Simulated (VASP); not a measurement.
# HfOs (R-3m) in VASP: single point with PBEsol

Aim: the single point of HfOs with PBEsol.

Everything below comes from runs of VASP 6.6.1. Logs are shortened: lines on timing, memory, paths and dates and some standing lists are left out, and cuts for length are marked.

## (1) The cell of the first run

The structure is trigonal, space group R-3m (No. 166). The conventional cell has a = 4.535 Å, b = 4.535 Å, c = 5.722 Å, α = 90.00°, β = 90.00°, γ = 120.00°. Hf (site symmetry -3m) has 8 Os at 2.79 to 2.86 Å and 6 Hf at 3.24 Å within 3.7 Å. Os (site symmetry -3m) has 8 Hf at 2.79 to 2.86 Å and 6 Os at 3.24 Å within 3.7 Å.

## (2) Single point, PBEsol (equal xy, yz and zx shear strains of +2 %)

File INCAR:

```
SYSTEM = HfOs
  PREC = Accurate
  ENCUT = 520
  EDIFF = 1E-6
  ISMEAR = -1
  SIGMA = 0.05
  LREAL = .False.
  LASPH = .True.
  NELM = 100
  ALGO = Normal
  ISIF = 2
  LWAVE = .False.
  LCHARG = .True.
  GGA = PS
  LELF = .True.
  LVHAR = .True.
  NBANDS = 16
```

File KPOINTS:

```
Automatic mesh
0
Gamma
  10 10 10
  0 0 0
```

File POSCAR:

```
HfOs
1.0
    3.2390000000      0.0323900000      0.0323900000
    0.0323900000      3.2390000000      0.0323900000
    0.0323900000      0.0323900000      3.2390000000
Hf Os
1 1
Direct
    0.0000000000      0.0000000000      0.0000000000
    0.5000000000      0.5000000000      0.5000000000
```

Potentials or basis: VASP PAW PBE potentials, release 64 (Hf_pv, Os).

Launch:

```bash
$ cat potpaw_PBE.64/Hf_pv/POTCAR potpaw_PBE.64/Os/POTCAR > POTCAR
$ mpirun -np 1 vasp_std > vasp.out
```

OUTCAR:

```text
SYSTEM = HfOs
   PREC = Accurate
   ENCUT = 520
   EDIFF = 1E-6
   ISMEAR = -1
   LREAL = .False.
   LASPH = .True.
   NELM = 100
   ISIF = 2
   GGA = PS

 ion  position               nearest neighbor table
   1  0.000  0.000  0.000-   2 2.79   2 2.79   2 2.79   2 2.79   2 2.79   2 2.79   2 2.86   2 2.86

   2  0.500  0.500  0.500-   1 2.79   1 2.79   1 2.79   1 2.79   1 2.79   1 2.79   1 2.86   1 2.86

  LATTYP: Found a trigonal (rhomboedric) cell.
 ALAT       =     3.2393238838
 COS(alpha) =     0.0200959808

  Lattice vectors:

 A1 = (   3.2390000000,   0.0323900000,   0.0323900000)
 A2 = (   0.0323900000,   3.2390000000,   0.0323900000)
 A3 = (   0.0323900000,   0.0323900000,   3.2390000000)

Analysis of symmetry for initial positions (statically):
=====================================================================
 Subroutine PRICEL returns:
 Original cell was already a primitive cell.

 Routine SETGRP: Setting up the symmetry group for a
 trigonal (rhombohedral) supercell.

 Subroutine GETGRP returns: Found 12 space group operations
 (whereof 12 operations were pure point group operations)
 out of a pool of 12 trial point group operations.

The static configuration has the point symmetry D_3d.

Analysis of symmetry for dynamics (positions and initial velocities):
=====================================================================
 Subroutine PRICEL returns:
 Original cell was already a primitive cell.

 Routine SETGRP: Setting up the symmetry group for a
 trigonal (rhombohedral) supercell.

 Subroutine GETGRP returns: Found 12 space group operations
 (whereof 12 operations were pure point group operations)
 out of a pool of 12 trial point group operations.

The dynamic configuration has the point symmetry D_3d.

 Subroutine INISYM returns: Found 12 space group operations
 (whereof 12 operations are pure point group operations),
 and found     1 'primitive' translations

----------------------------------------------------------------------------------------

                                     Primitive cell

  volume of cell :      33.9706

  direct lattice vectors                    reciprocal lattice vectors
     3.239000000  0.032390000  0.032390000     0.308798413 -0.003057410 -0.003057410
     0.032390000  3.239000000  0.032390000    -0.003057410  0.308798413 -0.003057410
     0.032390000  0.032390000  3.239000000    -0.003057410 -0.003057410  0.308798413

  length of vectors
     3.239323884  3.239323884  3.239323884     0.308828683  0.308828683  0.308828683

  position of ions in fractional coordinates (direct lattice)
     0.000000000  0.000000000  0.000000000
     0.500000000  0.500000000  0.500000000

  ion indices of the primitive-cell ions
   primitive index   ion index
                 1           1
                 2           2

----------------------------------------------------------------------------------------

 KPOINTS: Automatic mesh

Automatic generation of k-mesh.
 Grid dimensions read from file:
 generate k-points for:   10   10   10

 Generating k-lattice:

  Cartesian coordinates                     Fractional coordinates (reciprocal lattice)
     0.030879841 -0.000305741 -0.000305741     0.100000000 -0.000000000 -0.000000000
    -0.000305741  0.030879841 -0.000305741    -0.000000000  0.100000000 -0.000000000
    -0.000305741 -0.000305741  0.030879841    -0.000000000 -0.000000000  0.100000000

  Length of vectors
     0.030882868  0.030882868  0.030882868

  Shift w.r.t. Gamma in fractional coordinates (k-lattice)
     0.000000000  0.000000000  0.000000000

 Subroutine IBZKPT returns following result:
 ===========================================

 Found    116 irreducible k-points:

 Following reciprocal coordinates:
            Coordinates               Weight
  0.000000  0.000000  0.000000      1.000000
  0.100000  0.000000  0.000000      6.000000
  0.200000  0.000000  0.000000      6.000000
  0.300000  0.000000  0.000000      6.000000
  0.400000 -0.000000  0.000000      6.000000
  0.500000 -0.000000  0.000000      3.000000
[... 16 lines left out ...]
  0.300000  0.300000  0.000000      6.000000
  0.400000  0.300000 -0.000000     12.000000
 [... further k-points ...]
   k-points           NKPTS =    116   k-points in BZ     NKDIM =    116   number of bands    NBANDS=     16
   number of dos      NEDOS =    301   number of ions     NIONS =      2
   total plane-waves  NPLWV =  13824
   dimension x,y,z NGX =    24 NGY =   24 NGZ =   24
   dimension x,y,z NGXF=    48 NGYF=   48 NGZF=   48
   ions per type =               1   1
   NGX,Y,Z   is equivalent  to a cutoff of  12.32, 12.32, 12.32 a.u.
   NGXF,Y,Z  is equivalent  to a cutoff of  24.63, 24.63, 24.63 a.u.
 SYSTEM =  HfOs
   PREC   = accura    normal or accurate (medium, high low for compatibility)
   ISTART =      0    job   : 0-new  1-cont  2-samecut
   ICHARG =      2    charge: 1-file 2-atom 10-const
   ISPIN  =      1    spin polarized calculation?
   LNONCOLLINEAR =      F non collinear calculations
   LSORBIT =      F    spin-orbit coupling
   LASPH  =      T    aspherical Exc in radial PAW
   ENCUT  =  520.0 eV  38.22 Ry    6.18 a.u.   6.02  6.02  6.02*2*pi/ulx,y,z
   NELM   =    100;   NELMIN=  2; NELMDL= -5     # of ELM steps
   EDIFF  = 0.1E-05   stopping-criterion for ELM
   LREAL  =      F    real-space projection
   EDIFFG = 0.1E-04   stopping-criterion for IOM
   NSW    =      0    number of steps for IOM
   IBRION =     -1    ionic relax: 0-MD 1-quasi-New 2-CG
   NFREE  =      0    steps in history (QN), initial steepest desc. (CG)
   ISIF   =      2    stress and relaxation
   ISYM   =      2    0-nonsym 1-usesym 2-fastsym
   POTIM  = 0.5000    time-step for ionic-motion
   TEBEG  =    0.0;   TEEND  =   0.0 temperature during run
   PSTRESS=    0.0 pullay stress
   NELECT =      18.0000    total number of electrons
   NUPDOWN=      -1.0000    fix difference up-down
   EMIN   =  10.00;   EMAX   =-10.00  energy-range for DOS
   EFERMI =   0.00;   METHOD = LEGACY
   ISMEAR =    -1;   SIGMA  =   0.05  broadening in eV -4-tet -1-fermi 0-gaus
   EFERMI_NEDOS =   21; number of points for ismear=-14 and -15
   IALGO  =     38    algorithm
   IMIX   =      4    mixing-type and parameters
     AMIX     =   0.40;   BMIX     =  1.00
     AMIX_MAG =   1.60;   BMIX_MAG =  1.00
  volume/ion in A,a.u.               =      16.99       114.62
  Fermi-wavevector in a.u.,A,eV,Ry     =   1.324742  2.503399 23.877415  1.754940
  Thomas-Fermi vector in A             =   2.454254
   LORBIT       =      0    0 simple, 1 ext, 2 COOP (PROOUT), +10 PAW based schemes
   GGA     = PS    functional components
   LHFCALC =     F    Hartree Fock is set to
   AEXX    =    0.0000 exact exchange contribution
   IVDW    =     0    specifies the selected vdW correction
   LEPSILON=     F    determine dielectric tensor
   LRPA    =     F    only Hartree local field effects (RPA)
 non-spin polarized calculation
  energy-cutoff  :      520.00
  volume of cell :       33.97
 maximum number of plane-waves:       938
   NGX = 13   NGY = 13   NGZ = 13

 number of electron      18.0000003 magnetization

 Free energy of the ion-electron system (eV)
  ---------------------------------------------------
  ext. energy  EPLUGINS =         0.00000000
  ---------------------------------------------------
  free energy    TOTEN  =       -24.12320406 eV

  energy without entropy =      -24.11952932  energy(sigma->0) =      -24.12136669

 E-fermi :   7.0012     XC(G=0): -12.8731

 val. band max:        6.9792076039   @ k =   0.4000   0.1000   0.0000
 cond. band min:       7.0033943643   @ k =   0.5000   0.4000   0.1000
 fundamental gap:      0.0241867603
 Fermi energy:         7.0012354239

 k-point     1 :       0.0000    0.0000    0.0000
  band No.  band energies     occupation
      1     -23.3382      2.00000
      2     -23.3382      2.00000
      3     -23.3257      2.00000
      4      -2.0937      2.00000
      5       1.6115      2.00000
      6       1.6115      2.00000
[... 8 lines left out ...]
     15      14.8303      0.00000
     16      15.1221      0.00000

 k-point     2 :       0.1000    0.0000    0.0000
  band No.  band energies     occupation
      1     -23.3751      2.00000
      2     -23.3370      2.00000
      3     -23.3275      2.00000
      4      -1.8635      2.00000
      5       1.7179      2.00000
      6       1.7808      2.00000
[... 8 lines left out ...]
     15      14.2576      0.00000
     16      16.1955      0.00000

 k-point     3 :       0.2000    0.0000    0.0000
  band No.  band energies     occupation
      1     -23.4787      2.00000
      2     -23.3338      2.00000
      3     -23.3235      2.00000
      4      -1.2019      2.00000
      5       2.0284      2.00000
      6       2.2198      2.00000
[... 8 lines left out ...]
     15      12.8959      0.00000
     16      18.2928      0.00000

 k-point     4 :       0.3000    0.0000    0.0000
  band No.  band energies     occupation
      1     -23.6044      2.00000
      2     -23.3299      2.00000
      3     -23.3181      2.00000
      4      -0.1966      2.00000
      5       2.5087      2.00000
      6       2.7003      2.00000
[... 8 lines left out ...]
     15      12.3319      0.00000
     16      19.9767      0.00000

 k-point     5 :       0.4000   -0.0000    0.0000
  band No.  band energies     occupation
      1     -23.7040      2.00000
      2     -23.3267      2.00000
      3     -23.3137      2.00000
      4       0.9905      2.00000
      5       2.8174      2.00000
      6       3.0543      2.00000
[... 8 lines left out ...]
     15      12.7556      0.00000
     16      19.9745      0.00000

 k-point     6 :       0.5000   -0.0000    0.0000
  band No.  band energies     occupation
      1     -23.7415      2.00000
      2     -23.3255      2.00000
      3     -23.3120      2.00000
      4       1.8805      2.00000
      5       2.4358      2.00000
      6       3.3477      2.00000
[... 8 lines left out ...]
     15      13.0938      0.00000
     16      19.9728      0.00000

 k-point     7 :       0.1000    0.1000    0.0000
  band No.  band energies     occupation
      1     -23.3748      2.00000
      2     -23.3694      2.00000
      3     -23.3296      2.00000
      4      -1.6520      2.00000
      5       1.8325      2.00000
      6       1.9259      2.00000
[... 8 lines left out ...]
     15      15.0329      0.00000
     16      16.0617      0.00000

 k-point     8 :       0.2000    0.1000    0.0000
  band No.  band energies     occupation
      1     -23.4742      2.00000
      2     -23.3660      2.00000
      3     -23.3251      2.00000
      4      -1.0265      2.00000
      5       2.1163      2.00000
      6       2.3625      2.00000
[... 8 lines left out ...]
     15      13.8355      0.00000
     16      17.7266      0.00000

 k-point     9 :       0.3000    0.1000   -0.0000
  band No.  band energies     occupation
      1     -23.5977      2.00000
      2     -23.3595      2.00000
      3     -23.3194      2.00000
      4      -0.0767      2.00000
      5       2.5239      2.00000
      6       2.8544      2.00000
[... 8 lines left out ...]
     15      12.8214      0.00000
     16      19.6686      0.00000
[... 172 lines left out ...]
 k-point    19 :       0.5000    0.2000    0.0000
  band No.  band energies     occupation
      1     -23.7123      2.00000
      2     -23.4382      2.00000
      3     -23.3039      2.00000
      4       1.7543      2.00000
      5       2.1306      2.00000
      6       3.8299      2.00000
[... 8 lines left out ...]
     15      13.2262      0.00000
     16      19.3921      0.00000

 k-point    20 :      -0.4000    0.2000    0.0000
  band No.  band energies     occupation
      1     -23.6783      2.00000
      2     -23.4425      2.00000
      3     -23.3068      2.00000
      4       1.2008      2.00000
      5       2.4830      2.00000
      6       3.7395      2.00000
[... 8 lines left out ...]
     15      13.2187      0.00000
     16      18.7699      0.00000

 k-point    21 :      -0.3000    0.2000   -0.0000
  band No.  band energies     occupation
      1     -23.5867      2.00000
      2     -23.4513      2.00000
      3     -23.3133      2.00000
      4       0.3646      2.00000
      5       2.5689      2.00000
      6       3.3945      2.00000
[... 8 lines left out ...]
     15      13.7028      0.00000
     16      17.6106      0.00000

 k-point    22 :      -0.2000    0.2000    0.0000
  band No.  band energies     occupation
      1     -23.4845      2.00000
      2     -23.4476      2.00000
      3     -23.3208      2.00000
      4      -0.4261      2.00000
      5       2.3865      2.00000
      6       2.8142      2.00000
[... 8 lines left out ...]
     15      14.5880      0.00000
     16      16.5119      0.00000

 k-point    23 :       0.3000    0.3000    0.0000
  band No.  band energies     occupation
      1     -23.5775      2.00000
      2     -23.5472      2.00000
      3     -23.3015      2.00000
      4       0.7180      2.00000
      5       2.2733      2.00000
      6       4.0697      2.00000
[... 8 lines left out ...]
     15      13.8463      0.00000
     16      17.4681      0.00000

 k-point    24 :       0.4000    0.3000   -0.0000
  band No.  band energies     occupation
      1     -23.6528      2.00000
      2     -23.5464      2.00000
      3     -23.2935      2.00000
      4       1.1330      2.00000
      5       1.9811      2.00000
      6       3.9431      2.00000
[... 8 lines left out ...]
     15      13.3632      0.00000
     16      18.0086      0.00000

 [... further k-points ...]

------------------------ aborting loop because EDIFF is reached ----------------------------------------

  FORCE on cell =-STRESS in cart. coord.  units (eV):
  Direction    XX          YY          ZZ          XY          YZ          ZX
  --------------------------------------------------------------------------------------
  -------------------------------------------------------------------------------------
  Total       -0.9061161     -0.9061161     -0.9061161     -0.4345339     -0.4345339     -0.4345339
  in kB      -42.7357196    -42.7357196    -42.7357196    -20.4941943    -20.4941943    -20.4941943
  external PRESSURE =     -42.7357196 kB  Pullay stress =       0.0000000 kB

 VOLUME and BASIS-vectors are now :
 -----------------------------------------------------------------------------
  energy-cutoff  :      520.00
  volume of cell :       33.97
      direct lattice vectors                 reciprocal lattice vectors
     3.239000000  0.032390000  0.032390000     0.308798413 -0.003057410 -0.003057410
     0.032390000  3.239000000  0.032390000    -0.003057410  0.308798413 -0.003057410
     0.032390000  0.032390000  3.239000000    -0.003057410 -0.003057410  0.308798413

 POSITION                                       TOTAL-FORCE (eV/Angst)
 -----------------------------------------------------------------------------------
      0.00000      0.00000      0.00000         0.000000      0.000000      0.000000
      1.65189      1.65189      1.65189        -0.000000     -0.000000      0.000000
 -----------------------------------------------------------------------------------
    total drift:                                0.000000      0.000000     -0.000000

  FREE ENERGIE OF THE ION-ELECTRON SYSTEM (eV)
  ---------------------------------------------------
  free  energy   TOTEN  =       -24.1232040564 eV

  energy  without entropy=      -24.1195293200  energy(sigma->0) =      -24.12136669
```

Run time: 24 s. Hardware: 1 thread of Intel Xeon Platinum 8259CL at 2.50GHz (Skylake/Cascade Lake), shared host; peak memory 0.19 GiB.

What came out:

```
Free energy            : -24.1232 eV
Pressure               : -4.3 GPa
Band gap on the k mesh : zero (bands 9 and 10 overlap by 1.35 eV)
```

Caveat: the cell differs from its parent crystal (equal xy, yz and zx shear strains of +2 %); the cell stands under tension; the PAW data sets were made with another functional, which shifts forces and pressure a little; spin-orbit coupling is left out, which moves the levels of the heavy elements.

The gap in the log of VASP goes by the Fermi energy; the results here count the filled bands.